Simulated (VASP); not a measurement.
# MnBr₂: relaxation of the cell

MnBr₂, P-3m1 (no. 164), 3 atoms in the cell. Wu-Cohen; PAW potentials Br, Mn_pv (PBE set).

## Input

INCAR:
```
ALGO = Normal
EDIFF = 1E-7
EDIFFG = -0.01
ENCUT = 600
GGA = LIBXC
GGA_COMPAT = F
IBRION = 2
ISIF = 3
ISMEAR = 0
ISPIN = 2
LASPH = T
LCHARG = F
LIBXC1 = GGA_X_WC
LIBXC2 = GGA_C_PBE
LMAXMIX = 4
LORBIT = 11
LREAL = F
LWAVE = F
MAGMOM = 0 0 4
NELM = 100
NSW = 40
PREC = Accurate
SIGMA = 0.02
```

KPOINTS:
```
k-points
0
Gamma
  7 7 4
```

POSCAR:
```
MnBr2
1.0
    3.8200000000      0.0000000000      0.0000000000
   -1.9100000000      3.3082170425      0.0000000000
    0.0000000000      0.0000000000      6.1900000000
Br Mn
2 1
Direct
    0.6666666667      0.3333333333      0.7500000000
    0.3333333333      0.6666666667      0.2500000000
    0.0000000000      0.0000000000      0.0000000000
```

Commands:
```
cat potpaw_PBE.64/Br/POTCAR potpaw_PBE.64/Mn_pv/POTCAR > POTCAR
mpirun -np 1 vasp_std > vasp.out
```

## Result

- Volume (A^3): 91.126
- Pressure left (GPa): -0.04
- Ionic steps: 32
- SCF steps in all: 373

Ionic steps:

| Step | Energy (eV) | Largest force (eV/A) | Volume (A^3/atom) | Pressure (GPa) | SCF steps |
|---|---|---|---|---|---|
| 1 | -15.32934 | 0.3763 | 26.0751 | -1.24 | 17 |
| 2 | -15.34357 | 0.0922 | 25.3192 | 0.50 | 11 |
| 3 | -15.34375 | 0.1216 | 25.3925 | 0.31 | 9 |
| 4 | -15.34604 | 0.1041 | 25.5143 | 0.27 | 9 |
| 5 | -15.35100 | 0.0544 | 25.8820 | 0.16 | 11 |
| 6 | -15.35302 | 0.0380 | 26.6280 | -0.02 | 13 |
| 7 | -15.35343 | 0.0137 | 26.4200 | 0.01 | 8 |
| 8 | -15.35654 | 0.0008 | 26.6121 | -0.02 | 12 |
| 9 | -15.36108 | 0.0354 | 27.0386 | -0.09 | 14 |
| 10 | -15.36281 | 0.1069 | 27.8669 | -0.15 | 15 |
| 23 | -15.36746 | 0.0064 | 29.0365 | 0.13 | 9 |
| 24 | -15.36767 | 0.0029 | 29.1738 | 0.07 | 11 |
| 25 | -15.36787 | 0.0028 | 29.4494 | -0.03 | 11 |
| 26 | -15.36788 | 0.0039 | 29.5183 | -0.06 | 9 |
| 27 | -15.36795 | 0.0009 | 29.6023 | -0.05 | 11 |
| 28 | -15.36807 | 0.0097 | 29.8545 | -0.03 | 12 |
| 29 | -15.36799 | 0.0338 | 30.3597 | 0.03 | 14 |
| 30 | -15.36810 | 0.0206 | 30.0632 | 0.00 | 13 |
| 31 | -15.36831 | 0.0092 | 30.2089 | -0.02 | 12 |
| 32 | -15.36838 | 0.0030 | 30.3754 | -0.04 | 12 |

VASP 6.6.1 took 1165 s on 1 core (Intel Xeon 6975P-C (Granite Rapids)), a shared host.
